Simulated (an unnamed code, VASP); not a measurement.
# Cross-check of CsI between VASP and the unnamed code

Wanted: the spread between two codes on one cell, functional and k mesh.

Program: the unnamed code. Level of theory: plane waves, with VASP 6.6.1 beside it; single point at PBEsol. Results are calculated unless marked as measured.

### Step 1. Set-up

The structure is cubic, space group Pm-3m (No. 221). The conventional cell has a = 4.567 Å, b = 4.567 Å, c = 4.567 Å, α = 90.00°, β = 90.00°, γ = 90.00°. Nearest to Cs lie 8 I at 3.95 Å. Nearest to I lie 8 Cs at 3.95 Å. Farther neighbours and most contacts between anions are not listed.

### Step 2. The unnamed code: single point, PBEsol

The unnamed code runs on its default PAW (the set named soft_2) files.

With cell and atoms fixed, the geometry can't cause a difference; cores, projectors, grids and the points listed under the comparison can.

The input, input.yaml:

```yaml
crystal:
  lattice:
    - [4.5667, 0.0, 0.0]
    - [0.0, 4.5667, 0.0]
    - [0.0, 0.0, 4.5667]
  atoms:
    - { symbol: Cs, position: [0.0, 0.0, 0.0] }
    - { symbol: I, position: [0.5, 0.5, 0.5] }
hamiltonian:
  xc: pbesol
  pseudopotentials: { kind: paw }
kpoints:
  mp_grid: { grid: [6, 6, 6] }
scf:
  occupations: { method: gaussian, width: 0.05 }
  n_extra_bands: 4
output:
  forces: true
  stress: true
  eigenvalues: true
```

On the command line:

```bash
> dft run input.yaml --threads 2 --pin off --max-ram 4608MiB --backend cpu --events-out ev --progress --plain --runs-dir out
```

Numbers of over 12 decimals in the logs are rounded to 6 here.

The program printed:

```text
scf.n_extra_bands = 4 over 13 filled bands (N_el = 26.0): the run solves 17 bands
Engine: dft, aarch64-unknown-linux-gnu
Pseudopotentials: kind: paw
Pseudopotential: Cs, paw, valence charge 9, recommended cutoff 420 eV (normal), Cs.paw
Pseudopotential: I, paw, valence charge 17, recommended cutoff 420 eV (normal), I.paw
Functional definition: PBEsol
  exchange = pbesol_x
  correlation = pbesol_c
Crystal: 2 atoms, lattice volume = 95.237 Å³
Basis set: ecut = 420 eV, 1863 PW (Γ), exchange–correlation on 64×64×64 points (8 copies of the dense FFT grid, shifted against one another)
Bands: 17, of which v1, the nominal top of the filled ones, is band 13 counted from 1 (12 counted from 0)
Symmetry: 48 space group operations
Space group: Pm-3m (ITA 221), of the structure as read, at distance tolerance 4.6e-5 Å
k-points: 20 of 216
Non-local potential: Cs, projectors of the file, l = 0: 3, l = 1: 2, l = 2: 2, l = 3: 2
Non-local potential: I, projectors of the file, l = 0: 2, l = 1: 2, l = 2: 2, l = 3: 2
PAW form: soft (Blöchl's): semilocal exchange-correlation on the pseudo side does not see the compensation charge
PAW frozen core: Cs, regenerated for the run's functional, and the local potential with it (the file was generated under x = pbe(κ = 0.804, μ = 0.219515), c = pbe(β = 0.066725))
PAW frozen core: I, regenerated for the run's functional, and the local potential with it (the file was generated under x = pbe(κ = 0.804, μ = 0.219515), c = pbe(β = 0.066725))
PAW one-centre angular grid: Cs, 194 points (default); XC on 64 Gauss nodes
PAW one-centre angular grid: I, 590 points (default); XC on 64 Gauss nodes
Initial density: superposition of atomic densities (neutral atoms: chi_scale 0, normalization atom), corrected by the library's trained network
Initial wavefunctions: pseudopotential atomic-orbital guess
Functional: x = pbesol(κ = 0.804, μ = 0.123457), c = pbesol(β = 0.046)
SCF iter   1: F=—  HF=-13021.166753 eV  |F-HF|=—  |Δ(HF+E_count)|=         —  Δρ=1.64e-3  dr2=3.29e-3  ethr=1.77e-3  ⟨swp⟩=8.6  Hψ=1981  notcnv=0
preconditioner: auto → Resta (q_TF=auto, 2.197 Å⁻¹)  ε∞=2.8  [insulator: Δε(μ)=3.706 eV  Ē_g=10.760 eV  σ=0.050 eV  W_gap=1.00  n_scr=18 (ndim 8)  ℏωp=14.2 eV  f_vac=0.025  D(μ)=0.00/eV (n_scr^D=0)  ε∞_Penn≈2.8]
SCF iter   2: F=—  HF=-13021.166891 eV  |F-HF|=—  |Δ(HF+E_count)|=   1.38e-4  Δρ=8.46e-4  dr2=7.19e-4  ethr=1.27e-5  ⟨swp⟩=2.5  Hψ=769  notcnv=0
SCF iter   3: F=—  HF=-13021.167334 eV  |F-HF|=—  |Δ(HF+E_count)|=   4.43e-4  Δρ=2.41e-4  dr2=6.76e-5  ethr=2.76e-6  ⟨swp⟩=2.0  Hψ=400  notcnv=0
SCF iter   4: F=—  HF=-13021.167410 eV  |F-HF|=—  |Δ(HF+E_count)|=   7.67e-5  Δρ=3.35e-5  dr2=9.63e-7  ethr=2.60e-7  ⟨swp⟩=2.0  Hψ=487  notcnv=0
iter 5 did not close the SCF: its close was put off for the readings that it lacked (scf_convergence_deferred on its scf_iter line)
SCF iter   5: F=-13021.167412 eV  HF=-13021.167412 eV  |F-HF|=6.91e-8  |Δ(HF+E_count)|=   1.61e-6  Δρ=4.93e-6  dr2=2.41e-8  ethr=3.71e-9  ⟨swp⟩=2.5  Hψ=550  notcnv=0
SCF iter   6: F=-13021.167412 eV  HF=-13021.167412 eV  |F-HF|=1.54e-9  |Δ(HF+E_count)|=   7.57e-8  Δρ=7.53e-7  dr2=6.62e-10  ethr=9.26e-11  ⟨swp⟩=4.8  Hψ=1701  notcnv=0
SCF 1 converged in 6 iterations: F = -13021.167412 eV  dr2 = 6.62e-10
  greatest PAW one-centre occupation: 0.999 electrons in one spin orbital (limit 2), on the I atom at site 1 (counted from 0), in its partial waves of l = 2
SCF converged after 6 iterations
Free energy (F): -13021.167412 eV
Harris-Foulkes:  -13021.167412 eV  (|F-HF|=1.54e-9)
Internal energy: -13021.167412 eV  (E = F + TS)
E sigma→0 (E₀):  -13021.167412 eV
Fermi energy:    5.721637 eV
--- Per-component energies (eV) ---
  E_band       = -437.035926
  E_kinetic    = 331.835701
  E_local      = -2450.209591  (includes V_loc(G=0)·N_el)
  E_nonlocal   = -57.117560
  E_hartree    = 1216.793963
  E_xc         = -300.245488
  E_vxc        = -255.103812  (∫ρ·V_xc dr)
  E_paw        = -9720.790657  (= ΣΔE_a)
  E_vpaw       = -440.029349  (= ΣTr[D̂ρ^β])
  E_aug_tail   = 0.000027  (compensation charges beyond the density's cutoff)
  E_ewald      = -2041.990108
  E_core_change = 0.556302  (= ΣΔE_core)
  E_smearing   = -0.000000  (= −TS)
  E_closure    = 0.000000  (closes the sum)
  Σ components = -13021.167412   (vs F -13021.167412, Δ=0.00e0)
--- Forces (eV/Å), atoms counted from 1 ---
  atom   1  Cs    -0.00000000     0.00000000     0.00000000
  atom   2  I      0.00000000     0.00000000    -0.00000000
  max |Σ_I F_I| component: 7.69e-30 eV/Å
--- Stress (GPa, compression-positive) ---
       -0.454571       0.000000       0.000000
        0.000000      -0.454571       0.000000
        0.000000       0.000000      -0.454571
  P = ⅓ Tr σ = -0.4546 GPa (-4.546 kbar)
--- Band table (eV; the first three rows and the last of 20) ---
  k-point 0: bands = [... 9 lower, -3.1615, 3.7761, 3.7761, 3.7761, 7.5791, 7.9627, 7.9627, 11.6318]
  k-point 1: bands = [... 9 lower, -3.1453, 3.2909, 3.7388, 3.7388, 8.1286, 8.1655, 8.5770, 11.5261]
  k-point 2: bands = [... 9 lower, -3.1122, 2.5689, 3.6615, 3.6615, 8.5885, 9.3455, 9.8847, 11.2430]
  k-point 19: bands = [... 9 lower, -3.4196, 2.5375, 2.5375, 2.5375, 10.9335, 10.9335, 10.9335, 11.6885]
```

Wall time 0.96 s (2 threads of Arm Neoverse V2, shared host); peak memory 0.35 GiB; 1.8 s of CPU time.

The run ends at a pressure of -0.45 GPa.

### Step 3. VASP: single point, PBEsol

The same cell, functional, mesh and smearing now go to VASP, with its own data sets and cutoff.

Lines of VASP's logs that name or quote its potential files are left out.

The input, INCAR:

```
SYSTEM = CsI
PREC = Accurate
ENCUT = 400
EDIFF = 1E-05
NELM = 100
ISMEAR = 0
SIGMA = 0.05
LREAL = .FALSE.
ALGO = Normal
GGA = PS
NBANDS = 14
LORBIT = 11
LWAVE = .FALSE.
LCHARG = .FALSE.
KPAR = 2
```

The input, POSCAR:

```
CsI
1.0
    4.5667000000      0.0000000000      0.0000000000
    0.0000000000      4.5667000000      0.0000000000
    0.0000000000      0.0000000000      4.5667000000
Cs I
1 1
Direct
    0.0000000000      0.0000000000      0.0000000000
    0.5000000000      0.5000000000      0.5000000000
```

The input, KPOINTS:

```
Automatic mesh
0
Gamma
6 6 6
0 0 0
```

Potentials, in the order of the species: Cs_sv and I (PBE family, release 64).

On the command line:

```bash
> mpirun -np 2 vasp_std
```

The program printed:

```text
[banner, memory and clock lines left out]
running    2 mpi-ranks, on    1 nodes
 distrk:  each k-point on    1 cores,    2 groups
 distr:  one band on    1 cores,    1 groups

 POSCAR found type information on POSCAR CsI
 POSCAR found :  2 types and       2 ions
|                                                                             |
|               ----> ADVICE to this user running VASP <----                  |
|                                                                             |
|     You enforced a specific xc type in the INCAR file but a different       |
|     [... a line on the potential file left out ...]
|     I HOPE YOU KNOW WHAT YOU ARE DOING!                                     |
|                                                                             |

 LDA part: xc-table for (Slater+PW92), standard interpolation
 POSCAR, INCAR and KPOINTS ok, starting setup
 FFT: planning ... GRIDC
 FFT: planning ... GRID_SOFT
 FFT: planning ... GRID
 WAVECAR not read
 entering main loop
       N       E                     dE             d eps       ncg     rms          rms(c)
DAV:   1     0.804815343832E+02    0.80482E+02   -0.53029E+03   560   0.770E+02
DAV:   2     0.758111894794E+00   -0.79723E+02   -0.73275E+02   802   0.134E+02
DAV:   3    -0.581529906208E+01   -0.65734E+01   -0.65462E+01   764   0.437E+01
DAV:   4    -0.590620336907E+01   -0.90904E-01   -0.90898E-01   690   0.631E+00
DAV:   5    -0.590696386034E+01   -0.76049E-03   -0.76049E-03   746   0.569E-01    0.138E+00
DAV:   6    -0.579312705148E+01    0.11384E+00   -0.93727E-02   668   0.159E+00    0.925E-01
DAV:   7    -0.576827105494E+01    0.24856E-01   -0.85851E-02   686   0.149E+00    0.507E-01
DAV:   8    -0.577072649849E+01   -0.24554E-02   -0.10518E-02   578   0.567E-01    0.758E-02
DAV:   9    -0.577057623735E+01    0.15026E-03   -0.56293E-04   734   0.132E-01    0.431E-02
DAV:  10    -0.577063102123E+01   -0.54784E-04   -0.16882E-04   608   0.667E-02    0.349E-02
DAV:  11    -0.577062589137E+01    0.51299E-05   -0.27039E-05   680   0.244E-02
   1 F= -.57706259E+01 E0= -.57706259E+01  d E =-.112239E-11
```

Parts of OUTCAR (step 3):

```text
ion  position               nearest neighbor table
   1  0.000  0.000  0.000-
   2  0.500  0.500  0.500-

  LATTYP: Found a simple cubic cell.
 ALAT       =     4.5667000000

 Subroutine GETGRP returns: Found 48 space group operations
 (whereof 48 operations were pure point group operations)

The static configuration has the point symmetry O_h .

 Found     20 irreducible k-points:

   k-points           NKPTS =     20   k-points in BZ     NKDIM =     20   number of bands    NBANDS=     14

   dimension x,y,z NGX =    30 NGY =   30 NGZ =   30
   dimension x,y,z NGXF=    60 NGYF=   60 NGZF=   60

   ENCUT  =  400.0 eV  29.40 Ry    5.42 a.u.   7.45  7.45  7.45*2*pi/ulx,y,z

   NELECT =      16.0000    total number of electrons

 k-points in reciprocal lattice and weights: Automatic mesh
   0.00000000  0.00000000  0.00000000       0.005
   0.16666667  0.00000000  0.00000000       0.028
   0.33333333  0.00000000  0.00000000       0.028
   0.50000000  0.00000000  0.00000000       0.014
   0.16666667  0.16666667  0.00000000       0.056
   0.33333333  0.16666667  0.00000000       0.111
   0.50000000  0.16666667  0.00000000       0.056
   0.33333333  0.33333333  0.00000000       0.056
   0.50000000  0.33333333  0.00000000       0.056
[...]
0.50000000  0.50000000  0.33333333       0.028
   0.50000000  0.50000000  0.50000000       0.005

 average (electrostatic) potential at core
       1 -49.0818       2 -93.0417

 E-fermi :   0.9195

 k-point     1 :       0.0000    0.0000    0.0000
  band No.  band energies     occupation
    ...
      4      -6.3428      2.00000
      5      -6.3428      2.00000
      6       0.6071      2.00000
      7       0.6071      2.00000
      8       0.6071      2.00000
      9       4.4009      0.00000
     10       4.7775      0.00000
     11       4.7775      0.00000
     12       8.4430      0.00000
     13       8.4430      0.00000
    ...

 k-point     2 :       0.1667    0.0000    0.0000
  band No.  band energies     occupation
    ...
      4      -6.3266      2.00000
      5      -6.3266      2.00000
      6       0.1191      2.00000
      7       0.5686      2.00000
      8       0.5686      2.00000
      9       4.9455      0.00000
     10       4.9869      0.00000
     11       5.3989      0.00000
     12       8.3533      0.00000
     13       8.3533      0.00000
    ...

 k-point     3 :       0.3333    0.0000    0.0000
  band No.  band energies     occupation
    ...
      4      -6.2936      2.00000
      5      -6.2936      2.00000
      6      -0.6060      2.00000
      7       0.4889      2.00000
      8       0.4889      2.00000
      9       5.4089      0.00000
     10       6.1668      0.00000
     11       6.7136      0.00000
     12       8.1569      0.00000
     13       8.3758      0.00000
    ...

  Total       -0.2546873     -0.2546873     -0.2546873      0.0000000      0.0000000      0.0000000
  in kB       -4.2846006     -4.2846006     -4.2846006      0.0000000      0.0000000      0.0000000
  external PRESSURE =      -4.2846006 kB  Pullay stress =       0.0000000 kB

  energy-cutoff  :      400.00
  volume of cell :       95.24
      direct lattice vectors                 reciprocal lattice vectors
     4.566700000  0.000000000  0.000000000     0.218976504  0.000000000  0.000000000
     0.000000000  4.566700000  0.000000000     0.000000000  0.218976504  0.000000000
     0.000000000  0.000000000  4.566700000     0.000000000  0.000000000  0.218976504

 POSITION                                       TOTAL-FORCE (eV/Angst)
 -----------------------------------------------------------------------------------
      0.00000      0.00000      0.00000         0.000000      0.000000      0.000000
      2.28335      2.28335      2.28335         0.000000      0.000000      0.000000
 -----------------------------------------------------------------------------------
    total drift:                                0.000000     -0.000000     -0.000000

  FREE ENERGIE OF THE ION-ELECTRON SYSTEM (eV)
  ---------------------------------------------------
  free  energy   TOTEN  =        -5.7706258914 eV

  energy  without entropy=       -5.7706258914  energy(sigma->0) =       -5.77062589

 total charge
# of ion       s       p       d       tot
------------------------------------------
    1        1.852   4.688   0.030   6.570
    2        1.494   2.820   0.002   4.317
--------------------------------------------------
tot          3.347   7.508   0.032  10.886

[... 3 further parts left out ...]
```

The run ends at a pressure of -0.43 GPa.

### Step 4. Comparison

Known differences besides the potentials themselves: the data sets hold 26 valence electrons in the unnamed code (default PAW (the set named soft_2) files) and 16 in VASP; the cutoff is 420 eV in the unnamed code and 400 eV in VASP; the unnamed code makes its cores anew for this functional, VASP keeps those of its PBE data sets; VASP leaves aspherical gradient terms in its spheres out (LASPH is not set), the unnamed code keeps them. Total energies have different zeros and are not compared.

The two programs side by side:

| quantity | unnamed code | VASP | difference |
| --- | --- | --- | --- |
| pressure (GPa) | -0.45 | -0.43 | -0.03 |
| gap on the k mesh (eV) | 3.716 | 3.703 | +0.013 |

A gap on the mesh is an upper bound, since the band edges may lie between its points. The unnamed code's pressure holds a Pulay correction of 0.01 GPa; VASP's holds none.

### Step 5. Outcome

- difference in gap on the k mesh (single point, PBEsol): 0.013 eV

The difference in gap on the k mesh is 0.013 eV (single point, PBEsol), within the 0.08 eV picked in this series as the mark of a large difference. Such differences can come from data sets, numerical settings and the points named under the comparisons, not from the functional's error against experiment.

[Lines on the potential files, build, host, timing and source positions are cut from VASP's logs without a mark.]

[Logs are printed without paths, hosts, clocks, repeated set-up lines and the standing remarks that a program may print on its own settings, such as how far it seeks lower states.]

[Hosts, paths, dates, database ids (printed as entryN), source tags and the programs' standing remarks are cut or masked in the printed files.]
